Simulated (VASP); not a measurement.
# CsAuF3 (Pm-3m) in VASP: single point with PBEsol

Aim: the single point of CsAuF3 with PBEsol.

Everything below comes from runs of VASP 6.6.1. Logs are shortened: lines on timing, memory, paths and dates and some standing lists are left out, and cuts for length are marked.

## (1) The cell of the first run

Symmetry: Pm-3m, No. 221, cubic system. The conventional cell has a = 4.568 Å, b = 4.568 Å, c = 4.568 Å, α = 90.00°, β = 90.00°, γ = 90.00°. Cs (site symmetry m-3m) has 12 F at 3.23 Å and 8 Au at 3.96 Å within 4.2 Å. Au (site symmetry m-3m) has 6 F at 2.28 Å within 3.0 Å. F (site symmetry 4/mmm) has 2 Au at 2.28 Å within 3.0 Å.

## (2) Single point, PBEsol

File INCAR:

```
SYSTEM = CsAuF3
PREC = Accurate
ENCUT = 520
EDIFF = 1E-7
ISMEAR = 1
SIGMA = 0.1
LREAL = .False.
LASPH = .True.
NELM = 80
ALGO = Normal
ISIF = 2
LWAVE = .False.
LCHARG = .False.
GGA = PS
NBANDS = 28
```

File KPOINTS:

```
Automatic mesh
0
Gamma
  5 5 5
  0 0 0
```

File POSCAR:

```
CsAuF3
1.0
    4.5676770000      0.0000000000      0.0000000000
    0.0000000000      4.5676770000      0.0000000000
    0.0000000000      0.0000000000      4.5676770000
Cs Au F
1 1 3
Direct
    0.5000000000      0.5000000000      0.5000000000
    0.0000000000      0.0000000000      0.0000000000
    0.0000000000      0.0000000000      0.5000000000
    0.5000000000      0.0000000000      0.0000000000
    0.0000000000      0.5000000000      0.0000000000
```

Potentials or basis: VASP PAW PBE potentials, release 64 (Cs_sv, Au, F).

Started as:

```bash
$ cat potpaw_PBE.64/Cs_sv/POTCAR potpaw_PBE.64/Au/POTCAR potpaw_PBE.64/F/POTCAR > POTCAR
$ mpirun -np 1 vasp_std > vasp.out
```

OUTCAR:

```text
SYSTEM = CsAuF3
   PREC = Accurate
   ENCUT = 520
   EDIFF = 1E-7
   ISMEAR = 1
   LREAL = .False.
   LASPH = .True.
   NELM = 80
   ISIF = 2
   GGA = PS

 ion  position               nearest neighbor table
   1  0.500  0.500  0.500-
   2  0.000  0.000  0.000-   3 2.28   4 2.28   5 2.28   3 2.28   5 2.28   4 2.28
   3  0.000  0.000  0.500-   2 2.28   2 2.28
   4  0.500  0.000  0.000-   2 2.28   2 2.28
   5  0.000  0.500  0.000-   2 2.28   2 2.28

  LATTYP: Found a simple cubic cell.
 ALAT       =     4.5676770000

  Lattice vectors:

 A1 = (   4.5676770000,   0.0000000000,   0.0000000000)
 A2 = (   0.0000000000,   4.5676770000,   0.0000000000)
 A3 = (   0.0000000000,   0.0000000000,   4.5676770000)

Analysis of symmetry for initial positions (statically):
=====================================================================
 Subroutine PRICEL returns:
 Original cell was already a primitive cell.

 Routine SETGRP: Setting up the symmetry group for a
 simple cubic supercell.

 Subroutine GETGRP returns: Found 48 space group operations
 (whereof 48 operations were pure point group operations)
 out of a pool of 48 trial point group operations.

The static configuration has the point symmetry O_h .

Analysis of symmetry for dynamics (positions and initial velocities):
=====================================================================
 Subroutine PRICEL returns:
 Original cell was already a primitive cell.

 Routine SETGRP: Setting up the symmetry group for a
 simple cubic supercell.

 Subroutine GETGRP returns: Found 48 space group operations
 (whereof 48 operations were pure point group operations)
 out of a pool of 48 trial point group operations.

The dynamic configuration has the point symmetry O_h .

 Subroutine INISYM returns: Found 48 space group operations
 (whereof 48 operations are pure point group operations),
 and found     1 'primitive' translations

----------------------------------------------------------------------------------------

                                     Primitive cell

  volume of cell :      95.2985

  direct lattice vectors                    reciprocal lattice vectors
     4.567677000  0.000000000  0.000000000     0.218929666  0.000000000  0.000000000
     0.000000000  4.567677000  0.000000000     0.000000000  0.218929666  0.000000000
[... 76 lines left out ...]
   EDIFF  = 0.1E-06   stopping-criterion for ELM
   LREAL  =      F    real-space projection
   EDIFFG = 0.1E-05   stopping-criterion for IOM
   NSW    =      0    number of steps for IOM
   IBRION =     -1    ionic relax: 0-MD 1-quasi-New 2-CG
   NFREE  =      0    steps in history (QN), initial steepest desc. (CG)
   ISIF   =      2    stress and relaxation
   ISYM   =      2    0-nonsym 1-usesym 2-fastsym
   POTIM  = 0.5000    time-step for ionic-motion
   TEBEG  =    0.0;   TEEND  =   0.0 temperature during run
   PSTRESS=    0.0 pullay stress
   NELECT =      41.0000    total number of electrons
   NUPDOWN=      -1.0000    fix difference up-down
   EMIN   =  10.00;   EMAX   =-10.00  energy-range for DOS
   EFERMI =   0.00;   METHOD = LEGACY
   ISMEAR =     1;   SIGMA  =   0.10  broadening in eV -4-tet -1-fermi 0-gaus
   EFERMI_NEDOS =   21; number of points for ismear=-14 and -15
   IALGO  =     38    algorithm
   IMIX   =      4    mixing-type and parameters
     AMIX     =   0.40;   BMIX     =  1.00
     AMIX_MAG =   1.60;   BMIX_MAG =  1.00
  volume/ion in A,a.u.               =      19.06       128.62
  Fermi-wavevector in a.u.,A,eV,Ry     =   1.235874  2.335463 20.781316  1.527384
  Thomas-Fermi vector in A             =   2.370505
   LORBIT       =      0    0 simple, 1 ext, 2 COOP (PROOUT), +10 PAW based schemes
   GGA     = PS    functional components
   LHFCALC =     F    Hartree Fock is set to
   AEXX    =    0.0000 exact exchange contribution
   IVDW    =     0    specifies the selected vdW correction
   LEPSILON=     F    determine dielectric tensor
   LRPA    =     F    only Hartree local field effects (RPA)
 non-spin polarized calculation
 Methfessel and Paxton  Order N= 1 SIGMA  =   0.10
  energy-cutoff  :      520.00
  volume of cell :       95.30
 maximum number of plane-waves:      2587
 NGX is ok and might be reduce to    36
   NGX = 17   NGY = 17   NGZ = 17

 number of electron      41.0000045 magnetization

 Free energy of the ion-electron system (eV)
  ---------------------------------------------------
  ext. energy  EPLUGINS =         0.00000000
  ---------------------------------------------------
  free energy    TOTEN  =       -18.89166095 eV

  energy without entropy =      -18.88749792  energy(sigma->0) =      -18.89027327

 E-fermi :   0.8965     XC(G=0):  -9.5662

 val. band max:        0.8908925948   @ k =   0.4000   0.2000   0.2000
 cond. band min:       1.5764879335   @ k =   0.4000   0.4000   0.4000
 fundamental gap:      0.6855953387
 Fermi energy:         0.8965145062

 k-point     1 :       0.0000    0.0000    0.0000
  band No.  band energies     occupation
      1     -21.0439      2.00000
      2     -20.7607      2.00000
      3     -20.7607      2.00000
      4     -18.4827      2.00000
      5      -5.5117      2.00000
      6      -5.5117      2.00000
[... 299 lines left out ...]
     27      10.6060      0.00000
     28      10.9497      0.00000

------------------------ aborting loop because EDIFF is reached ----------------------------------------

  FORCE on cell =-STRESS in cart. coord.  units (eV):
  Direction    XX          YY          ZZ          XY          YZ          ZX
  --------------------------------------------------------------------------------------
  -------------------------------------------------------------------------------------
  Total       -2.4630633     -2.4630633     -2.4630633     -0.0000000     -0.0000000      0.0000000
  in kB      -41.4095014    -41.4095014    -41.4095014     -0.0000000     -0.0000000      0.0000000
  external PRESSURE =     -41.4095014 kB  Pullay stress =       0.0000000 kB

 VOLUME and BASIS-vectors are now :
 -----------------------------------------------------------------------------
  energy-cutoff  :      520.00
  volume of cell :       95.30
      direct lattice vectors                 reciprocal lattice vectors
     4.567677000  0.000000000  0.000000000     0.218929666  0.000000000  0.000000000
     0.000000000  4.567677000  0.000000000     0.000000000  0.218929666  0.000000000
     0.000000000  0.000000000  4.567677000     0.000000000  0.000000000  0.218929666

 POSITION                                       TOTAL-FORCE (eV/Angst)
 -----------------------------------------------------------------------------------
      2.28384      2.28384      2.28384         0.000000      0.000000      0.000000
      0.00000      0.00000      0.00000         0.000000      0.000000      0.000000
      0.00000      0.00000      2.28384         0.000000      0.000000      0.000000
      2.28384      0.00000      0.00000         0.000000      0.000000      0.000000
      0.00000      2.28384      0.00000         0.000000      0.000000      0.000000
 -----------------------------------------------------------------------------------
    total drift:                                0.000000      0.000000     -0.000000

  FREE ENERGIE OF THE ION-ELECTRON SYSTEM (eV)
  ---------------------------------------------------
  free  energy   TOTEN  =       -18.8916609502 eV

  energy  without entropy=      -18.8874979186  energy(sigma->0) =      -18.89027327
```

OSZICAR:

```text
N       E                     dE             d eps       ncg     rms          rms(c)
DAV:   1     0.270771067815E+03    0.27077E+03   -0.21152E+04   568   0.133E+03
DAV:   2    -0.505523703280E+01   -0.27583E+03   -0.26922E+03   672   0.294E+02
DAV:   3    -0.217864324417E+02   -0.16731E+02   -0.16630E+02   660   0.769E+01
DAV:   4    -0.219333280698E+02   -0.14690E+00   -0.14678E+00   608   0.780E+00
DAV:   5    -0.219347110035E+02   -0.13829E-02   -0.13828E-02   648   0.700E-01    0.121E+01
DAV:   6    -0.190387957389E+02    0.28959E+01   -0.11501E+01   576   0.284E+01    0.106E+01
DAV:   7    -0.189517530299E+02    0.87043E-01   -0.12307E+00   592   0.802E+00    0.697E+00
DAV:   8    -0.189164561787E+02    0.35297E-01   -0.46375E-01   592   0.499E+00    0.135E+00
DAV:   9    -0.188933012715E+02    0.23155E-01   -0.61066E-02   616   0.181E+00    0.437E-01
DAV:  10    -0.188914408326E+02    0.18604E-02   -0.13407E-02   600   0.790E-01    0.602E-02
DAV:  11    -0.188916268940E+02   -0.18606E-03   -0.23402E-04   616   0.993E-02    0.310E-02
DAV:  12    -0.188916605025E+02   -0.33608E-04   -0.46194E-05   580   0.498E-02    0.430E-03
DAV:  13    -0.188916612048E+02   -0.70229E-06   -0.25113E-06   648   0.926E-03    0.468E-03
DAV:  14    -0.188916609162E+02    0.28860E-06   -0.11458E-06   612   0.717E-03    0.561E-04
DAV:  15    -0.188916609502E+02   -0.34054E-07   -0.62156E-08   392   0.179E-03
   1 F= -.18891661E+02 E0= -.18890273E+02  d E =-.416303E-02
```

stdout:

```text
POSCAR found type information on POSCAR CsAuF
 POSCAR found :  3 types and       5 ions
 scaLAPACK will be used
 -----------------------------------------------------------------------------
|                                                                             |
|                                                                             |
|     You enforced a specific xc type in the INCAR file but a different       |
|     I HOPE YOU KNOW WHAT YOU ARE DOING!                                     |
|                                                                             |
 -----------------------------------------------------------------------------

 LDA part: xc-table for (Slater+PW92), standard interpolation
 POSCAR, INCAR and KPOINTS ok, starting setup
 FFT: planning ... GRIDC
 FFT: planning ... GRID_SOFT
 FFT: planning ... GRID
 WAVECAR not read
 entering main loop
```

Run time: 54 s. Hardware: 1 thread of AMD EPYC 7R13, shared host; peak memory 0.18 GiB.

What came out:

```
Free energy            : -18.8917 eV
Pressure               : -4.1 GPa
Band gap on the k mesh : zero (an odd number of electrons rules out a gap without spin polarisation)
```

Caveat: the cell stands under tension; the PAW data sets were made with another functional, which shifts forces and pressure a little; spin-orbit coupling is left out, which moves the levels of the heavy elements; an odd number of electrons without spin polarisation forces a metal; a magnetic or distorted state may lie lower.

The gap in the log of VASP goes by the Fermi energy; the results here count the filled bands.